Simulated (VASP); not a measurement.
# InP (P1) in VASP: a series of runs

InP is run at these levels: PBEsol; tasks: single point.

Everything below comes from runs of VASP 6.6.1. Logs are shortened: lines on timing, memory, paths and dates and some standing lists are left out, and cuts for length are marked.

### Step 1. The cell of the first run

The typed cell holds 16 atoms: a = 8.355 Å, b = 8.355 Å, c = 8.355 Å, α = 60.00°, β = 60.00°, γ = 60.00°.

### Step 2. Single point, PBEsol

INCAR reads:

```
SYSTEM = InP
ALGO = Normal
EDIFF = 1E-7
ENCUT = 520
GGA = PS
ISIF = 2
ISMEAR = -1
LASPH = .True.
LCHARG = .False.
LREAL = Auto
LWAVE = .False.
NBANDS = 86
NELM = 80
PREC = Accurate
SIGMA = 0.02
```

KPOINTS reads:

```
k-points
0
Gamma
  2 2 2
  0 0 0
```

POSCAR reads:

```
InP
1.0
    0.0000000000      5.9076266870      5.9076266870
    5.9076266870      0.0000000000      5.9076266870
    5.9076266870      5.9076266870      0.0000000000
In P
8 8
Direct
    0.0013722939      0.0025831016     -0.0005164510
    0.0078583165     -0.0054460110      0.4972714350
   -0.0021288583      0.5024201185      0.0023384179
   -0.0087187297      0.4977442137      0.5001091228
    0.4953501050      0.0115937421     -0.0071860499
    0.5049973802     -0.0031031074      0.5080823754
    0.4987434305      0.4936960567      0.0091974329
    0.5019034135      0.5000866095      0.4911224344
    0.1238383091      0.1290381976      0.1238633615
    0.1282469323      0.1223894194      0.6246119119
    0.1244132439      0.6272586601      0.1260408011
    0.1251030302      0.6191604842      0.6242093814
    0.6256033422      0.1203244615      0.1295830019
    0.6336118882      0.1271071345      0.6206301945
    0.6243914342      0.6345543987      0.1176676416
    0.6171000967      0.6217435858      0.6318417188
```

Potentials or basis: VASP PAW PBE potentials, release 64 (In_d, P).

Started as:

```bash
$ cat potpaw_PBE.64/In_d/POTCAR potpaw_PBE.64/P/POTCAR > POTCAR
$ mpirun -np 1 vasp_std > vasp.out
```

OUTCAR:

```text
SYSTEM = InP
   EDIFF = 1E-7
   ENCUT = 520
   GGA = PS
   ISIF = 2
   ISMEAR = -1
   LASPH = .True.
   LREAL = Auto
   NELM = 80
   PREC = Accurate

 ion  position               nearest neighbor table
   1  0.001  0.003  0.999-   9 2.55  10 2.56  11 2.56  13 2.56
   2  0.008  0.995  0.497-   9 2.55  14 2.55  12 2.56  10 2.56
   3  0.998  0.502  0.002-   9 2.55  15 2.55  11 2.56  12 2.58
   4  0.991  0.498  0.500-  16 2.55  11 2.55  10 2.56  12 2.59
   5  0.495  0.012  0.993-   9 2.53  14 2.54  13 2.57  15 2.57
   6  0.505  0.997  0.508-  14 2.53  16 2.56  10 2.57  13 2.58
[... 8 lines left out ...]
  15  0.624  0.635  0.118-   8 2.55   3 2.55   7 2.56   5 2.57
  16  0.617  0.622  0.632-   4 2.55   6 2.56   7 2.57   8 2.58

  LATTYP: Found a face centered cubic cell.
 ALAT       =    11.8152533740

  Lattice vectors:

 A1 = (   0.0000000000,   5.9076266870,   5.9076266870)
 A2 = (   5.9076266870,   0.0000000000,   5.9076266870)
 A3 = (   5.9076266870,   5.9076266870,   0.0000000000)

Analysis of symmetry for initial positions (statically):
=====================================================================
 Subroutine PRICEL returns:
 Original cell was already a primitive cell.

 Routine SETGRP: Setting up the symmetry group for a
 face centered cubic supercell.

 Subroutine GETGRP returns: Found  1 space group operations
 (whereof  1 operations were pure point group operations)
 out of a pool of 48 trial point group operations.

The static configuration has the point symmetry C_1 .

Analysis of symmetry for dynamics (positions and initial velocities):
=====================================================================
 Subroutine PRICEL returns:
 Original cell was already a primitive cell.

 Routine SETGRP: Setting up the symmetry group for a
 face centered cubic supercell.

 Subroutine GETGRP returns: Found  1 space group operations
 (whereof  1 operations were pure point group operations)
 out of a pool of 48 trial point group operations.

The dynamic configuration has the point symmetry C_1 .

 Subroutine INISYM returns: Found  1 space group operations
 (whereof  1 operations are pure point group operations),
 and found     1 'primitive' translations

----------------------------------------------------------------------------------------

                                     Primitive cell

  volume of cell :     412.3530

  direct lattice vectors                    reciprocal lattice vectors
     0.000000000  5.907626687  5.907626687    -0.084636357  0.084636357  0.084636357
     5.907626687  0.000000000  5.907626687     0.084636357 -0.084636357  0.084636357
     5.907626687  5.907626687  0.000000000     0.084636357  0.084636357 -0.084636357

  length of vectors
     8.354645782  8.354645782  8.354645782     0.146594470  0.146594470  0.146594470

  position of ions in fractional coordinates (direct lattice)
     0.001372294  0.002583102  0.999483549
     0.007858316  0.994553989  0.497271435
     0.997871142  0.502420118  0.002338418
     0.991281270  0.497744214  0.500109123
     0.495350105  0.011593742  0.992813950
     0.504997380  0.996896893  0.508082375
[... 8 lines left out ...]
     0.624391434  0.634554399  0.117667642
     0.617100097  0.621743586  0.631841719

  ion indices of the primitive-cell ions
   primitive index   ion index
                 1           1
                 2           2
                 3           3
                 4           4
                 5           5
                 6           6
[... 8 lines left out ...]
                15          15
                16          16

----------------------------------------------------------------------------------------

 KPOINTS: k-points

Automatic generation of k-mesh.
 Grid dimensions read from file:
 generate k-points for:    2    2    2

 Generating k-lattice:

  Cartesian coordinates                     Fractional coordinates (reciprocal lattice)
    -0.042318178  0.042318178  0.042318178     0.500000000  0.000000000  0.000000000
     0.042318178 -0.042318178  0.042318178     0.000000000  0.500000000  0.000000000
     0.042318178  0.042318178 -0.042318178     0.000000000  0.000000000  0.500000000

  Length of vectors
     0.073297235  0.073297235  0.073297235

  Shift w.r.t. Gamma in fractional coordinates (k-lattice)
     0.000000000  0.000000000  0.000000000

 Subroutine IBZKPT returns following result:
 ===========================================

 Found      8 irreducible k-points:

 Following reciprocal coordinates:
            Coordinates               Weight
  0.000000  0.000000  0.000000      1.000000
  0.500000  0.000000  0.000000      1.000000
  0.000000  0.500000  0.000000      1.000000
  0.000000  0.000000  0.500000      1.000000
  0.500000  0.500000  0.500000      1.000000
  0.500000  0.500000  0.000000      1.000000
  0.000000  0.500000  0.500000      1.000000
  0.500000  0.000000  0.500000      1.000000
   k-points           NKPTS =      8   k-points in BZ     NKDIM =      8   number of bands    NBANDS=     86
   number of dos      NEDOS =    301   number of ions     NIONS =     16
   total plane-waves  NPLWV = 262144
   dimension x,y,z NGX =    64 NGY =   64 NGZ =   64
   dimension x,y,z NGXF=   128 NGYF=  128 NGZF=  128
   ions per type =               8   8
   NGX,Y,Z   is equivalent  to a cutoff of  12.74, 12.74, 12.74 a.u.
   NGXF,Y,Z  is equivalent  to a cutoff of  25.47, 25.47, 25.47 a.u.
 SYSTEM =  InP
   PREC   = accura    normal or accurate (medium, high low for compatibility)
   ISTART =      0    job   : 0-new  1-cont  2-samecut
   ICHARG =      2    charge: 1-file 2-atom 10-const
   ISPIN  =      1    spin polarized calculation?
   LNONCOLLINEAR =      F non collinear calculations
   LSORBIT =      F    spin-orbit coupling
   LASPH  =      T    aspherical Exc in radial PAW
   ENCUT  =  520.0 eV  38.22 Ry    6.18 a.u.  15.53 15.53 15.53*2*pi/ulx,y,z
   NELM   =     80;   NELMIN=  2; NELMDL= -5     # of ELM steps
   EDIFF  = 0.1E-06   stopping-criterion for ELM
   LREAL  =      T    real-space projection
   EDIFFG = 0.1E-05   stopping-criterion for IOM
   NSW    =      0    number of steps for IOM
   IBRION =     -1    ionic relax: 0-MD 1-quasi-New 2-CG
   NFREE  =      0    steps in history (QN), initial steepest desc. (CG)
   ISIF   =      2    stress and relaxation
   ISYM   =      2    0-nonsym 1-usesym 2-fastsym
   POTIM  = 0.5000    time-step for ionic-motion
   TEBEG  =    0.0;   TEEND  =   0.0 temperature during run
   PSTRESS=    0.0 pullay stress
   NELECT =     144.0000    total number of electrons
   NUPDOWN=      -1.0000    fix difference up-down
   EMIN   =  10.00;   EMAX   =-10.00  energy-range for DOS
   EFERMI =   0.00;   METHOD = LEGACY
   ISMEAR =    -1;   SIGMA  =   0.02  broadening in eV -4-tet -1-fermi 0-gaus
   EFERMI_NEDOS =   21; number of points for ismear=-14 and -15
   IALGO  =     38    algorithm
   IMIX   =      4    mixing-type and parameters
     AMIX     =   0.40;   BMIX     =  1.00
     AMIX_MAG =   1.60;   BMIX_MAG =  1.00
  volume/ion in A,a.u.               =      25.77       173.92
  Fermi-wavevector in a.u.,A,eV,Ry     =   1.152850  2.178570 18.082986  1.329062
  Thomas-Fermi vector in A             =   2.289498
   LORBIT       =      0    0 simple, 1 ext, 2 COOP (PROOUT), +10 PAW based schemes
   GGA     = PS    functional components
   LHFCALC =     F    Hartree Fock is set to
   AEXX    =    0.0000 exact exchange contribution
   IVDW    =     0    specifies the selected vdW correction
   LEPSILON=     F    determine dielectric tensor
   LRPA    =     F    only Hartree local field effects (RPA)
 non-spin polarized calculation
  energy-cutoff  :      520.00
  volume of cell :      412.35
 maximum number of plane-waves:     11094
 NGX is ok and might be reduce to    64
   NGX = 31   NGY = 31   NGZ = 31

 number of electron     144.0000010 magnetization

 Free energy of the ion-electron system (eV)
  ---------------------------------------------------
  ext. energy  EPLUGINS =         0.00000000
  ---------------------------------------------------
  free energy    TOTEN  =       -72.26636448 eV

  energy without entropy =      -72.26636239  energy(sigma->0) =      -72.26636344

 E-fermi :   5.1266     XC(G=0):  -9.3582

 val. band max:        4.8935609005   @ k =   0.0000   0.0000   0.0000
 cond. band min:       5.3465662515   @ k =   0.0000   0.0000   0.0000
 fundamental gap:      0.4530053510
 Fermi energy:         5.1265834309

 k-point     1 :       0.0000    0.0000    0.0000
  band No.  band energies     occupation
      1      -9.4652      2.00000
      2      -9.4563      2.00000
      3      -9.4410      2.00000
      4      -9.3875      2.00000
      5      -9.3808      2.00000
      6      -9.3728      2.00000
[... 76 lines left out ...]
     83       7.0298      0.00000
     84       8.8640      0.00000

 k-point     2 :       0.5000    0.0000    0.0000
  band No.  band energies     occupation
      1      -9.4365      2.00000
      2      -9.4324      2.00000
      3      -9.4137      2.00000
      4      -9.3928      2.00000
      5      -9.3876      2.00000
      6      -9.3801      2.00000
[... 511 lines left out ...]
     83       9.1758      0.00000
     84       9.1840      0.00000

 k-point     8 :       0.5000    0.0000    0.5000
  band No.  band energies     occupation
      1      -9.4403      2.00000
      2      -9.4150      2.00000
      3      -9.4069      2.00000
      4      -9.3759      2.00000
      5      -9.3747      2.00000
      6      -9.3668      2.00000
[... 76 lines left out ...]
     83       9.1187      0.00000
     84       9.1298      0.00000
 [bands above 84 left out]

------------------------ aborting loop because EDIFF is reached ----------------------------------------

  FORCE on cell =-STRESS in cart. coord.  units (eV):
  Direction    XX          YY          ZZ          XY          YZ          ZX
  --------------------------------------------------------------------------------------
  -------------------------------------------------------------------------------------
  Total       -2.1484580     -2.2016914     -2.2092031     -0.2211411      0.0058010     -0.0637085
  in kB       -8.3477285     -8.5545643     -8.5837507     -0.8592330      0.0225396     -0.2475364
  external PRESSURE =      -8.4953478 kB  Pullay stress =       0.0000000 kB

 VOLUME and BASIS-vectors are now :
 -----------------------------------------------------------------------------
  energy-cutoff  :      520.00
  volume of cell :      412.35
      direct lattice vectors                 reciprocal lattice vectors
     0.000000000  5.907626687  5.907626687    -0.084636357  0.084636357  0.084636357
     5.907626687  0.000000000  5.907626687     0.084636357 -0.084636357  0.084636357
     5.907626687  5.907626687  0.000000000     0.084636357  0.084636357 -0.084636357

 POSITION                                       TOTAL-FORCE (eV/Angst)
 -----------------------------------------------------------------------------------
      5.91984      5.91268      0.02337        -0.066562     -0.117491     -0.114103
      8.81315      2.98412      5.92188         0.009624      0.191700     -0.052248
      2.98193      5.90886      8.86316        -0.089892     -0.128580      0.213393
      5.89495      8.81058      8.79661         0.129515      0.159348      0.094199
      5.93367      8.79152      2.99483        -0.028507      0.284650      0.017060
      8.89086      5.98490      8.87263        -0.188621     -0.233889     -0.120528
[... 8 lines left out ...]
      4.44385      4.38381      7.43738        -0.006493     -0.006975     -0.107806
      7.40571      7.37828      7.31863        -0.055708      0.004552      0.030925
 -----------------------------------------------------------------------------------
    total drift:                                0.003070     -0.012880      0.008452

  FREE ENERGIE OF THE ION-ELECTRON SYSTEM (eV)
  ---------------------------------------------------
  free  energy   TOTEN  =       -72.2663644837 eV

  energy  without entropy=      -72.2663623930  energy(sigma->0) =      -72.26636344
```

It took 5.3 min on 1 thread of AMD EPYC 9R45 (Zen 5), shared host; peak memory 0.6 GiB.

What came out:

```yaml
Free_energy: -72.2664 eV
Pressure: -0.8 GPa
Largest_force: 0.324 eV/Å
Band_gap_on_the_k_mesh: 0.45 eV
```

Forces in eV/Å, atoms in the order of the input:
```
In  -0.067 -0.117 -0.114
In   0.010  0.192 -0.052
In  -0.090 -0.129  0.213
In   0.130  0.159  0.094
In  -0.029  0.285  0.017
In  -0.189 -0.234 -0.121
In  -0.049 -0.083  0.124
In   0.282 -0.031  0.047
P    0.014 -0.019 -0.024
P    0.002  0.009  0.030
P   -0.010 -0.021 -0.077
P   -0.004 -0.024 -0.024
P    0.065  0.057 -0.006
P   -0.004 -0.041 -0.031
P   -0.006 -0.007 -0.108
P   -0.056  0.005  0.031
```

Caveat: the k points lie up to 0.46 Å⁻¹ apart; semilocal functionals underestimate gaps, and a narrow one can read as zero; the PAW data sets were made with another functional, which shifts forces and pressure a little; spin-orbit coupling is left out, which moves the levels of the heavy elements.

(Continued in part 2 of 2.)
